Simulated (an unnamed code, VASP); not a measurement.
# Zr3Cd in VASP and in the unnamed code

```xyz
4
Lattice="4.4552 0.0000 0.0000 0.0000 4.4552 0.0000 0.0000 0.0000 4.4552" Properties=species:S:1:pos:R:3 pbc="T T T"
Zr    0.0000    2.2276    2.2276
Zr    2.2276    0.0000    2.2276
Zr    2.2276    2.2276    0.0000
Cd    0.0000    0.0000    0.0000
```

Alike in both runs: task single point; functional PBEsol; k mesh 5 × 5 × 5; occupations fermi-dirac, width 0.05 eV; no spin polarisation.

|  | VASP | unnamed code |
| --- | --- | --- |
| version | VASP 6.6.1 | unnamed code |
| potentials or method | VASP PAW PBE potentials, release 64 (Zr_sv, Cd), cutoff 500 eV | plane waves, PAW |
| valence electrons in the cell | 48 | 56 |

The unnamed code gave:

```
pressure (GPa) : -4.2
```

Problem. Estimate VASP's values.

Solution. Pressure (GPa): -4.0.

VASP's potentials were made for PBE, not for PBEsol. With one functional, cell and mesh, what is left measures potentials, basis and numerics. VASP's potentials hold 48 valence electrons a cell and the unnamed code's 56, so a difference there can come from the potentials and not from the codes.
